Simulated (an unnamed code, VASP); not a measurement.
# InSe: VASP beside the unnamed code

Aim: how closely do two programs agree when they are given the same cell, functional and k mesh? The cell is taken from a series of runs on this material, whose earlier steps may have relaxed, scaled, displaced or heated it; both programs get it as it stands.

Program: the unnamed code. Level of theory: plane waves, with VASP 6.6.1 beside it; PBE0. Results are calculated unless marked as measured.

## Step 1: Starting point

The cell holds 4 atoms: 2 Se and 2 In. Its edges and angles: a = 4.028 Å, b = 4.028 Å, c = 34.000 Å, α = 90.0°, β = 90.0°, γ = 120.0°. It derives from InSe. Vacuum lies along c.

As a file:

```
Se In
1.0
     4.02836    0.00000    0.00000
    -2.01418    3.48866    0.00000
     0.00000    0.00000   34.00000
Se In
2 2
Cartesian
  0.0000 2.3258 14.3084
  0.0000 2.3258 19.6916
  2.0142 1.1629 15.6028
  2.0142 1.1629 18.3972
```

## Step 2: VASP: single point, PBE0

A single point takes one fixed geometry, so differences don't come from the geometry; what else differs is listed under the comparison.

Lines of VASP's logs that name or quote its potential files are left out.

The run reads the wave functions of an earlier VASP run, which isn't shown here.

File INCAR:

```
SYSTEM = InSe
PREC = Accurate
ENCUT = 400
EDIFF = 1E-06
NELM = 100
ISMEAR = 0
SIGMA = 0.01
LREAL = .FALSE.
ALGO = Normal
LHFCALC = .TRUE.
AEXX = 0.25
GGA = PE
LASPH = .TRUE.
NBANDS = 25
PRECFOCK = Fast
LORBIT = 11
LWAVE = .FALSE.
LCHARG = .FALSE.
KPAR = 4
NCORE = 4
ISIF = 2
LDIPOL = .TRUE.
IDIPOL = 3
DIPOL = 0.5 0.5 0.5
LVHAR = .TRUE.
```

File POSCAR:

```
InSe
1.0
    4.0283608186      0.0000000000      0.0000000000
   -2.0141804093      3.4886628045      0.0000000000
    0.0000000000      0.0000000000     34.0000000000
Se In
2 2
Direct
    0.3333333333      0.6666666667      0.4208345916
    0.3333333333      0.6666666667      0.5791654084
    0.6666666667      0.3333333333      0.4589064024
    0.6666666667      0.3333333333      0.5410935976
```

File KPOINTS:

```
Automatic mesh
0
Gamma
6 6 1
0 0 0
```

Potentials, in the order of the species: Se and In_d (PBE family, release 64).

Launch:

```console
> mpirun -np 16 vasp_std
```

Numbers of over 12 decimals in the logs are rounded to 6 here.

Log:

```text
[banner, memory and clock lines left out]
running   16 mpi-ranks, on    1 nodes
 distrk:  each k-point on    4 cores,    4 groups
 distr:  one band on    4 cores,    1 groups

 POSCAR found type information on POSCAR SeIn
 POSCAR found :  2 types and       4 ions
 LDA part: xc-table for (Slater+PW92), standard interpolation
 found WAVECAR, reading the header
 POSCAR, INCAR and KPOINTS ok, starting setup
 FFT: planning ... GRIDC
 FFT: planning ... GRID_SOFT
 FFT: planning ... GRID
 reading WAVECAR
 the WAVECAR file was read successfully
 initial charge from wavefunction
 entering main loop
       N       E                     dE             d eps       ncg     rms          rms(c)
DAV:   1    -0.188407488314E+02   -0.18841E+02   -0.98530E-01   489   0.101E+01    0.511E+00
DAV:   2    -0.188643511314E+02   -0.23602E-01   -0.11516E-01   396   0.182E+00    0.464E+00
DAV:   3    -0.188624234893E+02    0.19276E-02   -0.12447E-02   514   0.819E-01    0.396E+00
DAV:   4    -0.188618543848E+02    0.56910E-03   -0.25115E-03   498   0.334E-01    0.257E+00
DAV:   5    -0.188617987737E+02    0.55611E-04   -0.46962E-04   458   0.151E-01    0.156E+00
DAV:   6    -0.188617453513E+02    0.53422E-04   -0.61546E-05   520   0.829E-02    0.957E-01
DAV:   7    -0.188617350017E+02    0.10350E-04   -0.43353E-05   517   0.408E-02    0.587E-01
DAV:   8    -0.188617420800E+02   -0.70783E-05   -0.11351E-05   378   0.155E-02    0.360E-01
DAV:   9    -0.188617505813E+02   -0.85013E-05   -0.28961E-06   352   0.108E-02    0.221E-01
DAV:  10    -0.188617590286E+02   -0.84473E-05   -0.15412E-06   345   0.849E-03    0.136E-01
DAV:  11    -0.188617664809E+02   -0.74523E-05   -0.99065E-07   330   0.577E-03    0.834E-02
DAV:  12    -0.188617730043E+02   -0.65234E-05   -0.55317E-07   312   0.490E-03    0.511E-02
DAV:  13    -0.188617784056E+02   -0.54012E-05   -0.37260E-07   321   0.320E-03    0.315E-02
DAV:  14    -0.188617828339E+02   -0.44283E-05   -0.26774E-07   322   0.266E-03    0.196E-02
DAV:  15    -0.188617866056E+02   -0.37717E-05   -0.21301E-07   312   0.194E-03    0.124E-02
DAV:  16    -0.188617895652E+02   -0.29596E-05   -0.16679E-07   314   0.161E-03    0.804E-03
DAV:  17    -0.188617921427E+02   -0.25775E-05   -0.13949E-07   312   0.130E-03    0.533E-03
DAV:  18    -0.188617941077E+02   -0.19650E-05   -0.11052E-07   306   0.110E-03    0.367E-03
DAV:  19    -0.188617958392E+02   -0.17315E-05   -0.94141E-08   304   0.930E-04    0.265E-03
DAV:  20    -0.188617971409E+02   -0.13018E-05   -0.74251E-08   298   0.803E-04    0.202E-03
DAV:  21    -0.188617982374E+02   -0.10965E-05   -0.62889E-08   296   0.700E-04    0.164E-03
DAV:  22    -0.188617990809E+02   -0.84352E-06   -0.51039E-08   298   0.625E-04
   1 F= -.18861799E+02 E0= -.18861799E+02  d E =-.324299E-11
```

Parts of OUTCAR (step 2):

```text
ion  position               nearest neighbor table
   1  0.333  0.667  0.421-   3 2.66   3 2.66   3 2.66
   2  0.333  0.667  0.579-   4 2.66   4 2.66   4 2.66
   3  0.667  0.333  0.459-   1 2.66   1 2.66   1 2.66   4 2.79
   4  0.667  0.333  0.541-   2 2.66   2 2.66   2 2.66   3 2.79

  LATTYP: Found a hexagonal cell.
 ALAT       =     4.0283608186
 C/A-ratio  =     8.4401575557

 Subroutine GETGRP returns: Found 12 space group operations
 (whereof 12 operations were pure point group operations)

The static configuration has the point symmetry D_3h.

 Found      7 irreducible k-points:

   k-points           NKPTS =      7   k-points in BZ     NKDIM =     36   number of bands    NBANDS=     25

   dimension x,y,z NGX =    28 NGY =   28 NGZ =  224
   dimension x,y,z NGXF=    56 NGYF=   56 NGZF=  448

   ENCUT  =  400.0 eV  29.40 Ry    5.42 a.u.   6.57  6.57 55.45*2*pi/ulx,y,z

   NELECT =      38.0000    total number of electrons

 k-points in reciprocal lattice and weights: Automatic mesh
   0.00000000  0.00000000  0.00000000       0.028
   0.16666667  0.00000000  0.00000000       0.167
   0.33333333  0.00000000  0.00000000       0.167
   0.50000000  0.00000000  0.00000000       0.083
   0.16666667  0.16666667  0.00000000       0.167
   0.33333333  0.16666667  0.00000000       0.333
   0.33333333  0.33333333  0.00000000       0.056

  exchange ACFDT corr.  =         0.00000000  see jH, gK, PRB 81, 115126

 dipolmoment           0.000000      0.000000     -0.000000 electrons x Angstroem

 average (electrostatic) potential at core
       1 -56.9896       2 -56.9896       3 -97.7179       4 -97.7179

 E-fermi :  -4.5407

 k-point     1 :       0.0000    0.0000    0.0000
  band No.  band energies     occupation
    ...
     15      -5.1244      2.00000
     16      -5.1244      2.00000
     17      -5.0413      2.00000
     18      -5.0413      2.00000
     19      -4.6432      2.00000
     20      -1.5282      0.00000
     21      -0.2472      0.00000
     22       2.1083      0.00000
     23       2.1083      0.00000
     24       2.2291      0.00000
    ...

 k-point     2 :       0.1667    0.0000    0.0000
  band No.  band energies     occupation
    ...
     15      -6.3991      2.00000
     16      -6.1600      2.00000
     17      -5.4585      2.00000
     18      -5.3409      2.00000
     19      -4.5848      2.00000
     20      -0.5449      0.00000
     21       0.4195      0.00000
     22       1.3990      0.00000
     23       2.2706      0.00000
     24       2.3262      0.00000
    ...

 k-point     3 :       0.3333    0.0000    0.0000
  band No.  band energies     occupation
    ...
     15      -7.5153      2.00000
     16      -6.5100      2.00000
     17      -6.0236      2.00000
     18      -5.8541      2.00000
     19      -4.9495      2.00000
     20      -0.7154      0.00000
     21      -0.4060      0.00000
     22       1.4798      0.00000
     23       1.7947      0.00000
     24       2.3675      0.00000
    ...

  Total       -0.5520381     -0.5520381     -0.7918407      0.0000000      0.0000000     -0.0000000
  in kB       -1.8510297     -1.8510297     -2.6551075      0.0000000      0.0000000     -0.0000000
  external PRESSURE =      -2.1190556 kB  Pullay stress =       0.0000000 kB

  energy-cutoff  :      400.00
  volume of cell :      477.82
      direct lattice vectors                 reciprocal lattice vectors
     4.028360819  0.000000000  0.000000000     0.248239928  0.143321389  0.000000000
    -2.014180409  3.488662805  0.000000000     0.000000000  0.286642779  0.000000000
     0.000000000  0.000000000 34.000000000     0.000000000  0.000000000  0.029411765

 POSITION                                       TOTAL-FORCE (eV/Angst)
 -----------------------------------------------------------------------------------
     -0.00000      2.32578     14.30838         0.000000     -0.000000      0.266616
     -0.00000      2.32578     19.69162         0.000000      0.000000     -0.266616
      2.01418      1.16289     15.60282        -0.000000      0.000000     -0.261136
      2.01418      1.16289     18.39718        -0.000000      0.000000      0.261136
 -----------------------------------------------------------------------------------
    total drift:                               -0.000000      0.000000     -0.000002

  FREE ENERGIE OF THE ION-ELECTRON SYSTEM (eV)
  ---------------------------------------------------
  free  energy   TOTEN  =       -18.8617990809 eV

  energy  without entropy=      -18.8617990809  energy(sigma->0) =      -18.86179908

 vacuum level on the upper side and lower side of the slab         2.280         2.280

 total charge
# of ion       s       p       d       tot
------------------------------------------
    1        1.478   2.380   0.021   3.879
    2        1.478   2.380   0.021   3.879
    3        0.873   0.672   9.896  11.442
    4        0.873   0.672   9.896  11.442
--------------------------------------------------
tot          4.702   6.104  19.834  30.641

[... 3 further parts left out ...]
```

The k-mesh is coarse for unscreened exact exchange, which converges slowly with it.

(Part 1 of 2 ends here.)

[Lines on the potential files, build, host, timing and source positions are cut from VASP's logs without a mark.]

[Logs are printed without paths, hosts, clocks, repeated set-up lines and the standing remarks that a program may print on its own settings, such as how far it seeks lower states.]

[Hosts, paths, dates, database ids (printed as entryN), source tags and the programs' standing remarks are cut or masked in the printed files.]

[VASP runs that did not converge can be left out without a line of their own.]
